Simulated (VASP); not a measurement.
# SmS (Fm-3m) in VASP: single point with LDA+U

Aim: the single point of SmS with LDA+U.

All numbers are computed with VASP 6.6.1; they aren't measurements. Logs are shortened: lines on timing, memory, paths and dates and some standing lists are left out, and cuts for length are marked.

### Step 1. The cell of the first run

The structure is cubic, space group Fm-3m (No. 225). The conventional cell has a = 5.880 Å, b = 5.880 Å, c = 5.880 Å, α = 90.00°, β = 90.00°, γ = 90.00°. Within 3.9 Å of Sm (site symmetry m-3m) lie 6 S at 2.94 Å. Within 3.9 Å of S (site symmetry m-3m) lie 6 Sm at 2.94 Å.

### Step 2. Single point, LDA+U, collinear spin, ferromagnetic start

Contents of INCAR:

```
SYSTEM = SmS
PREC     = Accurate       ! precision mode
ENCUT    = 520            ! plane-wave cutoff, eV
EDIFF    = 1E-7           ! SCF threshold, eV
ISMEAR   = -1             ! smearing method
SIGMA    = 0.1            ! smearing width, eV
LREAL    = .False.        ! projectors in reciprocal space
LASPH    = .True.         ! aspherical terms in the spheres
NELM     = 150            ! most SCF steps
ALGO     = Normal         ! electronic algorithm
ISIF     = 2              ! what is computed and relaxed
LWAVE    = .False.        ! write WAVECAR
LCHARG   = .True.         ! write CHGCAR
ISPIN    = 2              ! spin polarisation
MAGMOM   = 5 0            ! initial moments
LORBIT   = 11             ! projections on sites
LMAXMIX  = 6              ! l up to which the mixer works
LDAU     = .True.         ! DFT+U
LDAUTYPE = 2            
LDAUL    = 3 -1           ! shell
LDAUU    = 6 0            ! U, eV
LDAUJ    = 0 0          
LDAUPRINT= 1            
GGA      = CA             ! functional
LELF     = .True.         ! ELF
LVHAR    = .True.       
NBANDS   = 22             ! bands
```

Contents of KPOINTS:

```
regular mesh
0
Gamma
  9 9 9
  0 0 0
```

Contents of POSCAR:

```
SmS
1.0
    0.0000000000      2.9400000000      2.9400000000
    2.9400000000      0.0000000000      2.9400000000
    2.9400000000      2.9400000000      0.0000000000
Sm S
1 1
Direct
    0.5000000000      0.5000000000      0.5000000000
    0.0000000000      0.0000000000      0.0000000000
```

Potentials or basis: VASP PAW PBE potentials, release 64 (Sm, S).

The run is started by

```console
$ cat potpaw_PBE.64/Sm/POTCAR potpaw_PBE.64/S/POTCAR > POTCAR
$ mpirun -np 1 vasp_std > vasp.out
```

OUTCAR:

```text
SYSTEM = SmS
   PREC = Accurate
   ENCUT = 520
   EDIFF = 1E-7
   ISMEAR = -1
   LREAL = .False.
   LASPH = .True.
   NELM = 150
   ISIF = 2
   ISPIN = 2
   LORBIT = 11
   GGA = CA

 ion  position               nearest neighbor table
   1  0.500  0.500  0.500-   2 2.94   2 2.94   2 2.94   2 2.94   2 2.94   2 2.94
   2  0.000  0.000  0.000-   1 2.94   1 2.94   1 2.94   1 2.94   1 2.94   1 2.94

  LATTYP: Found a face centered cubic cell.
 ALAT       =     5.8800000000

  Lattice vectors:

 A1 = (   0.0000000000,   2.9400000000,   2.9400000000)
 A2 = (   2.9400000000,   0.0000000000,   2.9400000000)
 A3 = (   2.9400000000,   2.9400000000,   0.0000000000)

Analysis of symmetry for initial positions (statically):
=====================================================================
 Subroutine PRICEL returns:
 Original cell was already a primitive cell.

 Routine SETGRP: Setting up the symmetry group for a
 face centered cubic supercell.

 Subroutine GETGRP returns: Found 48 space group operations
 (whereof 48 operations were pure point group operations)
 out of a pool of 48 trial point group operations.

The static configuration has the point symmetry O_h .

Analysis of symmetry for dynamics (positions and initial velocities):
=====================================================================
 Subroutine PRICEL returns:
 Original cell was already a primitive cell.

 Routine SETGRP: Setting up the symmetry group for a
 face centered cubic supercell.

 Subroutine GETGRP returns: Found 48 space group operations
 (whereof 48 operations were pure point group operations)
 out of a pool of 48 trial point group operations.

The dynamic configuration has the point symmetry O_h .

Analysis of structural, dynamic, and magnetic symmetry:
=====================================================================
 Subroutine PRICEL returns:
 Original cell was already a primitive cell.

 Routine SETGRP: Setting up the symmetry group for a
 face centered cubic supercell.

 Subroutine GETGRP returns: Found 48 space group operations
 (whereof 48 operations were pure point group operations)
 out of a pool of 48 trial point group operations.

The overall configuration has the point symmetry O_h .

 Subroutine INISYM returns: Found 48 space group operations
 (whereof 48 operations are pure point group operations),
 and found     1 'primitive' translations

----------------------------------------------------------------------------------------

                                     Primitive cell

  volume of cell :      50.8244

  direct lattice vectors                    reciprocal lattice vectors
     0.000000000  2.940000000  2.940000000    -0.170068027  0.170068027  0.170068027
[... 109 lines left out ...]
  Thomas-Fermi vector in A             =   2.372920
   LORBIT       =     11    0 simple, 1 ext, 2 COOP (PROOUT), +10 PAW based schemes
 LDA+U is selected, type is set to LDAUTYPE =  2
   angular momentum for each species LDAUL =     3   -1
   U (eV)           for each species LDAUU =   6.0  0.0
   J (eV)           for each species LDAUJ =   0.0  0.0
   GGA     = CA    functional components
   LHFCALC =     F    Hartree Fock is set to
   AEXX    =    0.0000 exact exchange contribution
   IVDW    =     0    specifies the selected vdW correction
   LEPSILON=     F    determine dielectric tensor
   LRPA    =     F    only Hartree local field effects (RPA)
 spin polarized calculation
  energy-cutoff  :      520.00
  volume of cell :       50.82
 maximum number of plane-waves:      1384
   NGX = 15   NGY = 15   NGZ = 15

atom =   1  type =  1  l = 3

 onsite density matrix

spin component  1

  0.7208 -0.0000 -0.1984 -0.0000  0.0000 -0.0000  0.0000
 -0.0000  0.9766 -0.0000 -0.0000  0.0000  0.0000  0.0000
 -0.1984 -0.0000  0.8233 -0.0000  0.0000 -0.0000 -0.0000
 -0.0000 -0.0000 -0.0000  0.5672  0.0000 -0.0000  0.0000
  0.0000  0.0000  0.0000  0.0000  0.8233  0.0000  0.1984
 -0.0000  0.0000 -0.0000 -0.0000  0.0000  0.9769 -0.0000
  0.0000  0.0000 -0.0000  0.0000  0.1984 -0.0000  0.7208

spin component  2

  0.0025 -0.0000  0.0012  0.0000 -0.0000  0.0000 -0.0000
 -0.0000  0.0001  0.0000  0.0000 -0.0000 -0.0000 -0.0000
  0.0012  0.0000  0.0019  0.0000  0.0000  0.0000 -0.0000
  0.0000  0.0000  0.0000  0.0033 -0.0000  0.0000 -0.0000
 -0.0000 -0.0000  0.0000 -0.0000  0.0019 -0.0000 -0.0012
  0.0000 -0.0000  0.0000  0.0000 -0.0000  0.0010  0.0000
 -0.0000 -0.0000 -0.0000 -0.0000 -0.0012  0.0000  0.0025

 occupancies and eigenvectors

  o =  0.0001  v =  0.0000  0.0000  0.0000  0.0000  0.0000  0.0000  0.0000 -0.0000 -1.0000  0.0000  0.0000 -0.0000 -0.0000 -0.0000      0.0000  0.0000  0.0000  0.0000  0.0000  0.0000  0.0000  0.0000  0.0000  0.0000  0.0000  0.0000  0.0000  0.0000
  o =  0.0010  v =  0.0000  0.0000  0.0000  0.0000  0.0000  0.0000  0.0000  0.0040 -0.0000 -0.0052 -0.0000 -0.0001  1.0000 -0.0001      0.0000  0.0000  0.0000  0.0000  0.0000  0.0000  0.0000  0.0000  0.0000  0.0000  0.0000  0.0000  0.0000  0.0000
  o =  0.0010  v =  0.0000  0.0000  0.0000  0.0000  0.0000  0.0000  0.0000 -0.6122  0.0000  0.7904 -0.0000 -0.0166  0.0066 -0.0129      0.0000  0.0000  0.0000  0.0000  0.0000  0.0000  0.0000  0.0000  0.0000  0.0000  0.0000  0.0000  0.0000  0.0000
  o =  0.0010  v =  0.0000  0.0000  0.0000  0.0000  0.0000  0.0000  0.0000 -0.0129 -0.0000  0.0166  0.0000  0.7904  0.0002  0.6122      0.0000  0.0000  0.0000  0.0000  0.0000  0.0000  0.0000  0.0000  0.0000  0.0000  0.0000  0.0000  0.0000  0.0000
  o =  0.0033  v =  0.0000  0.0000  0.0000  0.0000  0.0000  0.0000  0.0000 -0.7899 -0.0000 -0.6118  0.0418  0.0020 -0.0000 -0.0025      0.0000  0.0000  0.0000  0.0000  0.0000  0.0000  0.0000  0.0000  0.0000  0.0000  0.0000  0.0000  0.0000  0.0000
  o =  0.0033  v =  0.0000  0.0000  0.0000  0.0000  0.0000  0.0000  0.0000  0.0330 -0.0000  0.0256  0.9991  0.0035  0.0000 -0.0045      0.0000  0.0000  0.0000  0.0000  0.0000  0.0000  0.0000  0.0000  0.0000  0.0000  0.0000  0.0000  0.0000  0.0000
  o =  0.0033  v =  0.0000  0.0000  0.0000  0.0000  0.0000  0.0000  0.0000 -0.0023  0.0000 -0.0018  0.0058 -0.6124  0.0000  0.7906      0.0000  0.0000  0.0000  0.0000  0.0000  0.0000  0.0000  0.0000  0.0000  0.0000  0.0000  0.0000  0.0000  0.0000
  o =  0.5672  v =  0.0002 -0.0000  0.0002  0.9547  0.1822  0.0000 -0.2352  0.0000  0.0000  0.0000  0.0000  0.0000  0.0000  0.0000      0.0000  0.0000  0.0000  0.0000  0.0000  0.0000  0.0000  0.0000  0.0000  0.0000  0.0000  0.0000  0.0000  0.0000
  o =  0.5672  v = -0.0029 -0.0000 -0.0022 -0.2975  0.5846  0.0000 -0.7548  0.0000  0.0000  0.0000  0.0000  0.0000  0.0000  0.0000      0.0000  0.0000  0.0000  0.0000  0.0000  0.0000  0.0000  0.0000  0.0000  0.0000  0.0000  0.0000  0.0000  0.0000
  o =  0.5672  v =  0.7906  0.0000  0.6124 -0.0013  0.0021  0.0000 -0.0027  0.0000  0.0000  0.0000  0.0000  0.0000  0.0000  0.0000      0.0000  0.0000  0.0000  0.0000  0.0000  0.0000  0.0000  0.0000  0.0000  0.0000  0.0000  0.0000  0.0000  0.0000
  o =  0.9766  v =  0.0000 -1.0000 -0.0000 -0.0000  0.0000  0.0000  0.0000  0.0000  0.0000  0.0000  0.0000  0.0000  0.0000  0.0000      0.0000  0.0000  0.0000  0.0000  0.0000  0.0000  0.0000  0.0000  0.0000  0.0000  0.0000  0.0000  0.0000  0.0000
  o =  0.9769  v = -0.0016  0.0000  0.0020 -0.0000  0.4789  0.7956  0.3709  0.0000  0.0000  0.0000  0.0000  0.0000  0.0000  0.0000      0.0000  0.0000  0.0000  0.0000  0.0000  0.0000  0.0000  0.0000  0.0000  0.0000  0.0000  0.0000  0.0000  0.0000
  o =  0.9769  v =  0.6124  0.0000 -0.7906 -0.0000  0.0012  0.0020  0.0009  0.0000  0.0000  0.0000  0.0000  0.0000  0.0000  0.0000      0.0000  0.0000  0.0000  0.0000  0.0000  0.0000  0.0000  0.0000  0.0000  0.0000  0.0000  0.0000  0.0000  0.0000
  o =  0.9769  v =  0.0000  0.0000  0.0000 -0.0000  0.6290 -0.6058  0.4872  0.0000  0.0000  0.0000  0.0000  0.0000  0.0000  0.0000      0.0000  0.0000  0.0000  0.0000  0.0000  0.0000  0.0000  0.0000  0.0000  0.0000  0.0000  0.0000  0.0000  0.0000

 number of electron      21.9999998 magnetization       5.8785487

 Free energy of the ion-electron system (eV)
  ---------------------------------------------------
  ext. energy  EPLUGINS =         0.00000000
  ---------------------------------------------------
  free energy    TOTEN  =       -16.03550748 eV

  energy without entropy =      -15.85488193  energy(sigma->0) =      -15.94519470

 E-fermi :   4.3626     XC(G=0): -10.2052

 val. band max:        4.3554083915   @ k =   0.2222   0.2222   0.0000
 cond. band min:       4.3669781016   @ k =  -0.4444   0.3333   0.0000
 fundamental gap:      0.0115697101
 Fermi energy:         4.3626145638

 spin component 1

 k-point     1 :       0.0000    0.0000    0.0000
  band No.  band energies     occupation
      1     -35.1269      1.00000
      2     -14.8566      1.00000
      3     -14.8566      1.00000
      4     -14.8566      1.00000
      5      -9.1165      1.00000
      6       1.5784      1.00000
[... 1193 lines left out ...]
     21      11.5162      0.00000
     22      12.7318      0.00000

 [... further k-points ...]
[... 5 lines left out ...]
  --------------------------------------------------------------------------------------
  -------------------------------------------------------------------------------------
  Total       -1.5208181     -1.5208181     -1.5208181     -0.0000000      0.0000000     -0.0000000
  in kB      -47.9419690    -47.9419690    -47.9419690     -0.0000000      0.0000000     -0.0000000
  external PRESSURE =     -47.9419690 kB  Pullay stress =       0.0000000 kB

 VOLUME and BASIS-vectors are now :
 -----------------------------------------------------------------------------
  energy-cutoff  :      520.00
  volume of cell :       50.82
      direct lattice vectors                 reciprocal lattice vectors
     0.000000000  2.940000000  2.940000000    -0.170068027  0.170068027  0.170068027
     2.940000000  0.000000000  2.940000000     0.170068027 -0.170068027  0.170068027
     2.940000000  2.940000000  0.000000000     0.170068027  0.170068027 -0.170068027

 POSITION                                       TOTAL-FORCE (eV/Angst)
 -----------------------------------------------------------------------------------
      2.94000      2.94000      2.94000        -0.000000     -0.000000     -0.000000
      0.00000      0.00000      0.00000         0.000000      0.000000      0.000000
 -----------------------------------------------------------------------------------
    total drift:                               -0.000000     -0.000000      0.000000

  FREE ENERGIE OF THE ION-ELECTRON SYSTEM (eV)
  ---------------------------------------------------
  free  energy   TOTEN  =       -16.0355074754 eV

  energy  without entropy=      -15.8548819344  energy(sigma->0) =      -15.94519470

 total charge

# of ion       s       p       d       f       tot
--------------------------------------------------
    1        2.014   5.634   0.354   5.614  13.616
    2        1.309   2.405   0.000   0.000   3.714
--------------------------------------------------
tot          3.322   8.039   0.354   5.614  17.330

 magnetization (x)

# of ion       s       p       d       f       tot
--------------------------------------------------
    1       -0.011  -0.071   0.075   5.589   5.582
    2       -0.006  -0.054   0.000   0.000  -0.061
--------------------------------------------------
tot         -0.018  -0.125   0.075   5.589   5.521
```

It took 1.7 min on 1 thread of AMD EPYC 7R13 (Zen 3), shared host; peak memory 0.18 GiB.

Results:

```
Free energy                                           : -16.0355 eV
Pressure                                              : -4.8 GPa
Net moment                                            : 5.88 μB per cell
Site moments                                          : Sm +5.58; S -0.06 μB
Valence electrons inside the program's atomic spheres : Sm 13.62; S 3.71
```

Levels at points of the mesh, in eV from the Fermi level:
Spin up:
```tsv
k point	band 11	band 12	band 13	band 14	band 15	band 16	band 17	band 18
(0.00, 0.00, 0.00)	-2.40	-2.38	0.39	0.39	0.39	0.94	0.94	0.94
```
Spin down:
```csv
k point,band 4,band 5,band 6,band 7,band 8,band 9,band 10,band 11,band 12,band 13
"(0.00, 0.00, 0.00)",-17.43,-13.45,-2.52,-2.52,-2.52,1.47,1.51,1.51,1.51,2.45
```

Eigenvalues of the final occupation matrices:
| site | spin | trace | eigenvalues |
| --- | --- | --- | --- |
| site 1 f | 1 | 5.61 | 0.57 0.57 0.57 0.98 0.98 0.98 0.98 |
| site 1 f | 2 | 0.01 | 0.00 0.00 0.00 0.00 0.00 0.00 0.00 |

Caveat: the magnetic or orbital state may not be the lowest; the PAW data sets were made with another functional, which shifts forces and pressure a little; spin-orbit coupling is left out, which moves the levels of the heavy elements.
